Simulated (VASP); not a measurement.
# TcPt (P-6m2) in VASP: notebook

The runs below take TcPt through single point, with r2SCAN.

Everything below comes from runs of VASP 6.6.1. Logs are shortened: lines on timing, memory, paths and dates and some standing lists are left out, and cuts for length are marked.

### Step 1. The cell of the first run

It takes space group P-6m2 (No. 187, hexagonal). The conventional cell has a = 2.706 Å, b = 2.706 Å, c = 4.363 Å, α = 90.00°, β = 90.00°, γ = 120.00°. Tc (site symmetry -6m2) has 6 Pt at 2.68 Å and 6 Tc at 2.71 Å within 3.5 Å. Pt (site symmetry -6m2) has 6 Tc at 2.68 Å and 6 Pt at 2.71 Å within 3.5 Å.

### Step 2. Single point, r2SCAN

The input, POSCAR:

```
TcPt
1.0
    2.7064287623      0.0000000000      0.0000000000
   -1.3532143811      2.3438359768      0.0000000000
    0.0000000000      0.0000000000      4.3629021749
Tc Pt
1 1
Direct
    0.6666666667      0.3333333333      0.0000000000
    0.0000000000      0.0000000000      0.5000000000
```

The input, INCAR.step1:

```
SYSTEM = TcPt
PREC = Accurate ; ENCUT = 520
ISMEAR = 1 ; SIGMA = 0.1
LREAL = .False. ; LASPH = .True.
NELM = 60 ; NBANDS = 18
GGA = PE ; ALGO = Normal
EDIFF = 1E-4 ; LWAVE = .True.
LCHARG = .False.
```

The input, INCAR.step2:

```
SYSTEM = TcPt
PREC = Accurate ; ENCUT = 520
EDIFF = 1E-6 ; ISMEAR = 1
SIGMA = 0.1 ; LREAL = .False.
LASPH = .True. ; NELM = 60
ALGO = Normal ; ISIF = 2
LWAVE = .False. ; LCHARG = .True.
METAGGA = R2SCAN ; LMIXTAU = .True.
LELF = .True. ; LVHAR = .True.
NBANDS = 18 ; ISTART = 1
```

The input, KPOINTS:

```
Automatic mesh
0
Gamma
  12 12 7
  0 0 0
```

Potentials or basis: VASP PAW PBE potentials, release 64 (Tc_pv, Pt).

Run with:

```
$ cat potpaw_PBE.64/Tc_pv/POTCAR potpaw_PBE.64/Pt/POTCAR > POTCAR
$ cp INCAR.step1 INCAR
$ mpirun -np 1 vasp_std > vasp.out
$ cp INCAR.step2 INCAR
$ mpirun -np 1 vasp_std > vasp.out
```

OUTCAR:

```text
SYSTEM = TcPt
   PREC = Accurate
   ENCUT = 520
   EDIFF = 1E-6
   ISMEAR = 1
   LREAL = .False.
   LASPH = .True.
   NELM = 60
   ISIF = 2
   METAGGA = R2SCAN
   ISTART = 1

 ion  position               nearest neighbor table
   1  0.667  0.333  0.000-   2 2.68   2 2.68   2 2.68   2 2.68   2 2.68   2 2.68
   2  0.000  0.000  0.500-   1 2.68   1 2.68   1 2.68   1 2.68   1 2.68   1 2.68

  LATTYP: Found a hexagonal cell.
 ALAT       =     2.7064287623
 C/A-ratio  =     1.6120513629

  Lattice vectors:

 A1 = (   2.7064287623,   0.0000000000,   0.0000000000)
 A2 = (  -1.3532143811,   2.3438359768,   0.0000000000)
 A3 = (   0.0000000000,   0.0000000000,   4.3629021749)

Analysis of symmetry for initial positions (statically):
=====================================================================
 Subroutine PRICEL returns:
 Original cell was already a primitive cell.

 Routine SETGRP: Setting up the symmetry group for a
 hexagonal supercell.

 Subroutine GETGRP returns: Found 12 space group operations
 (whereof 12 operations were pure point group operations)
 out of a pool of 24 trial point group operations.

The static configuration has the point symmetry D_3h.

Analysis of symmetry for dynamics (positions and initial velocities):
=====================================================================
 Subroutine PRICEL returns:
 Original cell was already a primitive cell.

 Routine SETGRP: Setting up the symmetry group for a
 hexagonal supercell.

 Subroutine GETGRP returns: Found 12 space group operations
 (whereof 12 operations were pure point group operations)
 out of a pool of 24 trial point group operations.

The dynamic configuration has the point symmetry D_3h.

 Subroutine INISYM returns: Found 12 space group operations
 (whereof 12 operations are pure point group operations),
 and found     1 'primitive' translations

----------------------------------------------------------------------------------------

                                     Primitive cell

  volume of cell :      27.6757

  direct lattice vectors                    reciprocal lattice vectors
     2.706428762  0.000000000  0.000000000     0.369490605  0.213325508  0.000000000
    -1.353214381  2.343835977  0.000000000     0.000000000  0.426651016  0.000000000
     0.000000000  0.000000000  4.362902175     0.000000000  0.000000000  0.229205231

  length of vectors
     2.706428762  2.706428689  4.362902175     0.426651004  0.426651016  0.229205231

  position of ions in fractional coordinates (direct lattice)
     0.666666667  0.333333333  0.000000000
     0.000000000  0.000000000  0.500000000

  ion indices of the primitive-cell ions
   primitive index   ion index
                 1           1
                 2           2

----------------------------------------------------------------------------------------

 KPOINTS: Automatic mesh

Automatic generation of k-mesh.
 Grid dimensions read from file:
 generate k-points for:   12   12    7

 Generating k-lattice:

  Cartesian coordinates                     Fractional coordinates (reciprocal lattice)
     0.030790884  0.017777126  0.000000000     0.083333333  0.000000000  0.000000000
     0.000000000  0.035554251  0.000000000     0.000000000  0.083333333  0.000000000
     0.000000000  0.000000000  0.032743604     0.000000000  0.000000000  0.142857143

  Length of vectors
     0.035554250  0.035554251  0.032743604

  Shift w.r.t. Gamma in fractional coordinates (k-lattice)
     0.000000000  0.000000000  0.000000000

 Subroutine IBZKPT returns following result:
 ===========================================

 Found     76 irreducible k-points:

 Following reciprocal coordinates:
            Coordinates               Weight
  0.000000  0.000000  0.000000      1.000000
  0.083333  0.000000  0.000000      6.000000
  0.166667  0.000000  0.000000      6.000000
  0.250000  0.000000  0.000000      6.000000
  0.333333  0.000000  0.000000      6.000000
  0.416667  0.000000  0.000000      6.000000
[... 16 lines left out ...]
  0.250000  0.000000  0.142857     12.000000
  0.333333  0.000000  0.142857     12.000000
 [... further k-points ...]
   k-points           NKPTS =     76   k-points in BZ     NKDIM =     76   number of bands    NBANDS=     18
   number of dos      NEDOS =    301   number of ions     NIONS =      2
   total plane-waves  NPLWV =  12800
   dimension x,y,z NGX =    20 NGY =   20 NGZ =   32
   dimension x,y,z NGXF=    40 NGYF=   40 NGZF=   64
   ions per type =               1   1
   NGX,Y,Z   is equivalent  to a cutoff of  12.29, 12.29, 12.19 a.u.
   NGXF,Y,Z  is equivalent  to a cutoff of  24.57, 24.57, 24.39 a.u.
 SYSTEM =  TcPt
   PREC   = accura    normal or accurate (medium, high low for compatibility)
   ISTART =      1    job   : 0-new  1-cont  2-samecut
   ICHARG =      0    charge: 1-file 2-atom 10-const
   ISPIN  =      1    spin polarized calculation?
   LNONCOLLINEAR =      F non collinear calculations
   LSORBIT =      F    spin-orbit coupling
   LASPH  =      T    aspherical Exc in radial PAW
   ENCUT  =  520.0 eV  38.22 Ry    6.18 a.u.   5.03  5.03  8.11*2*pi/ulx,y,z
   NELM   =     60;   NELMIN=  2; NELMDL=  0     # of ELM steps
   EDIFF  = 0.1E-05   stopping-criterion for ELM
   LREAL  =      F    real-space projection
   EDIFFG = 0.1E-04   stopping-criterion for IOM
   NSW    =      0    number of steps for IOM
   IBRION =     -1    ionic relax: 0-MD 1-quasi-New 2-CG
   NFREE  =      0    steps in history (QN), initial steepest desc. (CG)
   ISIF   =      2    stress and relaxation
   ISYM   =      2    0-nonsym 1-usesym 2-fastsym
   POTIM  = 0.5000    time-step for ionic-motion
   TEBEG  =    0.0;   TEEND  =   0.0 temperature during run
   PSTRESS=    0.0 pullay stress
   NELECT =      23.0000    total number of electrons
   NUPDOWN=      -1.0000    fix difference up-down
   EMIN   =  10.00;   EMAX   =-10.00  energy-range for DOS
   EFERMI =   0.00;   METHOD = LEGACY
   ISMEAR =     1;   SIGMA  =   0.10  broadening in eV -4-tet -1-fermi 0-gaus
   EFERMI_NEDOS =   21; number of points for ismear=-14 and -15
   IALGO  =     38    algorithm
   IMIX   =      4    mixing-type and parameters
     AMIX     =   0.40;   BMIX     =  1.00
     AMIX_MAG =   1.60;   BMIX_MAG =  1.00
  volume/ion in A,a.u.               =      13.84        93.38
  Fermi-wavevector in a.u.,A,eV,Ry     =   1.539162  2.908595 32.232471  2.369020
  Thomas-Fermi vector in A             =   2.645429
   LORBIT       =      0    0 simple, 1 ext, 2 COOP (PROOUT), +10 PAW based schemes
   METAGGA = R2SCAN    functional components
   LHFCALC =     F    Hartree Fock is set to
   AEXX    =    0.0000 exact exchange contribution
   IVDW    =     0    specifies the selected vdW correction
   LEPSILON=     F    determine dielectric tensor
   LRPA    =     F    only Hartree local field effects (RPA)
 non-spin polarized calculation
 Methfessel and Paxton  Order N= 1 SIGMA  =   0.10
  energy-cutoff  :      520.00
  volume of cell :       27.68
 maximum number of plane-waves:       765
 NGX is ok and might be reduce to    20
   NGX =  9   NGY =  9   NGZ = 17

 number of electron      23.0000002 magnetization

 Free energy of the ion-electron system (eV)
  ---------------------------------------------------
  ext. energy  EPLUGINS =         0.00000000
  ---------------------------------------------------
  free energy    TOTEN  =       -77.52054346 eV

  energy without entropy =      -77.52184272  energy(sigma->0) =      -77.52097655

 E-fermi :  13.5187     XC(G=0): -15.3277

 val. band max:       13.5116817896   @ k =   0.4167   0.0000   0.4286
 cond. band min:      13.5246882009   @ k =   0.1667   0.0833   0.2857
 fundamental gap:      0.0130064112
 Fermi energy:        13.5187232149

 k-point     1 :       0.0000    0.0000    0.0000
  band No.  band energies     occupation
      1     -27.3646      2.00000
      2     -26.5499      2.00000
      3     -26.5499      2.00000
      4       2.7228      2.00000
      5       5.7761      2.00000
      6       8.8677      2.00000
[... 10 lines left out ...]
     17      28.1637      0.00000
     18      30.3389      0.00000

 k-point     2 :       0.0833    0.0000    0.0000
  band No.  band energies     occupation
      1     -27.3543      2.00000
      2     -26.6297      2.00000
      3     -26.5679      2.00000
      4       3.0095      2.00000
      5       5.9770      2.00000
      6       8.6275      2.00000
[... 10 lines left out ...]
     17      28.6752      0.00000
     18      30.6885      0.00000

 k-point     3 :       0.1667    0.0000    0.0000
  band No.  band energies     occupation
      1     -27.3261      2.00000
      2     -26.8439      2.00000
      3     -26.6166      2.00000
      4       3.8048      2.00000
      5       6.4483      2.00000
      6       8.2010      2.00000
[... 10 lines left out ...]
     17      29.4356      0.00000
     18      31.2270      0.00000

 k-point     4 :       0.2500    0.0000    0.0000
  band No.  band energies     occupation
      1     -27.2872      2.00000
      2     -27.1292      2.00000
      3     -26.6825      2.00000
      4       4.8398      2.00000
      5       6.7200      2.00000
      6       8.0849      2.00000
[... 375 lines left out ...]
      4       3.9796      2.00000
      5       6.5512      2.00000
      6       8.2014      2.00000
[... 10 lines left out ...]
     17      29.2185      0.00000
     18      30.9729      0.00000

 k-point    23 :       0.2500    0.0000    0.1429
  band No.  band energies     occupation
      1     -27.2897      2.00000
      2     -27.1282      2.00000
      3     -26.6827      2.00000
      4       4.9446      2.00000
      5       6.8050      2.00000
      6       7.9599      2.00000
[... 10 lines left out ...]
     17      27.5790      0.00000
     18      30.1013      0.00000

 k-point    24 :       0.3333    0.0000    0.1429
  band No.  band energies     occupation
      1     -27.4054      2.00000
      2     -27.2486      2.00000
      3     -26.7480      2.00000
      4       5.4262      2.00000
      5       6.6343      2.00000
      6       7.4788      2.00000
[... 10 lines left out ...]
     17      25.2531      0.00000
     18      28.8584      0.00000

 [... further k-points ...]

------------------------ aborting loop because EDIFF is reached ----------------------------------------

  FORCE on cell =-STRESS in cart. coord.  units (eV):
  Direction    XX          YY          ZZ          XY          YZ          ZX
  --------------------------------------------------------------------------------------
  -------------------------------------------------------------------------------------
  Total        3.5229457      3.5229455      3.4043152      0.0000000      0.0000000      0.0000000
  in kB      203.9469647    203.9469499    197.0793199      0.0000000      0.0000000      0.0000000
  external PRESSURE =     201.6577448 kB  Pullay stress =       0.0000000 kB

 VOLUME and BASIS-vectors are now :
 -----------------------------------------------------------------------------
  energy-cutoff  :      520.00
  volume of cell :       27.68
      direct lattice vectors                 reciprocal lattice vectors
     2.706428762  0.000000000  0.000000000     0.369490605  0.213325508  0.000000000
    -1.353214381  2.343835977  0.000000000     0.000000000  0.426651016  0.000000000
     0.000000000  0.000000000  4.362902175     0.000000000  0.000000000  0.229205231

 POSITION                                       TOTAL-FORCE (eV/Angst)
 -----------------------------------------------------------------------------------
      1.35321      0.78128      0.00000         0.000000     -0.000000      0.000000
      0.00000      0.00000      2.18145        -0.000000      0.000000      0.000000
 -----------------------------------------------------------------------------------
    total drift:                               -0.000000     -0.000000      0.000000

  FREE ENERGIE OF THE ION-ELECTRON SYSTEM (eV)
  ---------------------------------------------------
  free  energy   TOTEN  =       -77.5205434589 eV

  energy  without entropy=      -77.5218427184  energy(sigma->0) =      -77.52097655
```

Run time: 53 s. Hardware: 1 thread of Intel Xeon 8481C, shared host; peak memory 0.17 GiB.

What came out:

```
Free energy            : -77.5205 eV
Pressure               : 20.2 GPa
Band gap on the k mesh : zero (an odd number of electrons rules out a gap without spin polarisation)
```

Stress tensor (GPa, compression positive):
```
20.39  0.00  0.00
 0.00 20.39  0.00
 0.00  0.00 19.71
```

Levels at points of the mesh, in eV from the Fermi level:
| k point | band 9 | band 10 | band 11 | band 12 | band 13 | band 14 |
| --- | --- | --- | --- | --- | --- | --- |
| (0.00, 0.00, 0.00) | -2.91 | -2.91 | -1.85 | -1.85 | -0.09 | 1.23 |
| (0.50, 0.00, 0.00) | -3.11 | -2.42 | -0.44 | 1.67 | 2.90 | 3.15 |

Caveat: the cell stands under pressure; the PAW data sets were made with another functional, which shifts forces and pressure a little; spin-orbit coupling is left out, which moves the levels of the heavy elements.

(Continued in part 2 of 3.)

The gap in the log of VASP goes by the Fermi energy; the results here count the filled bands.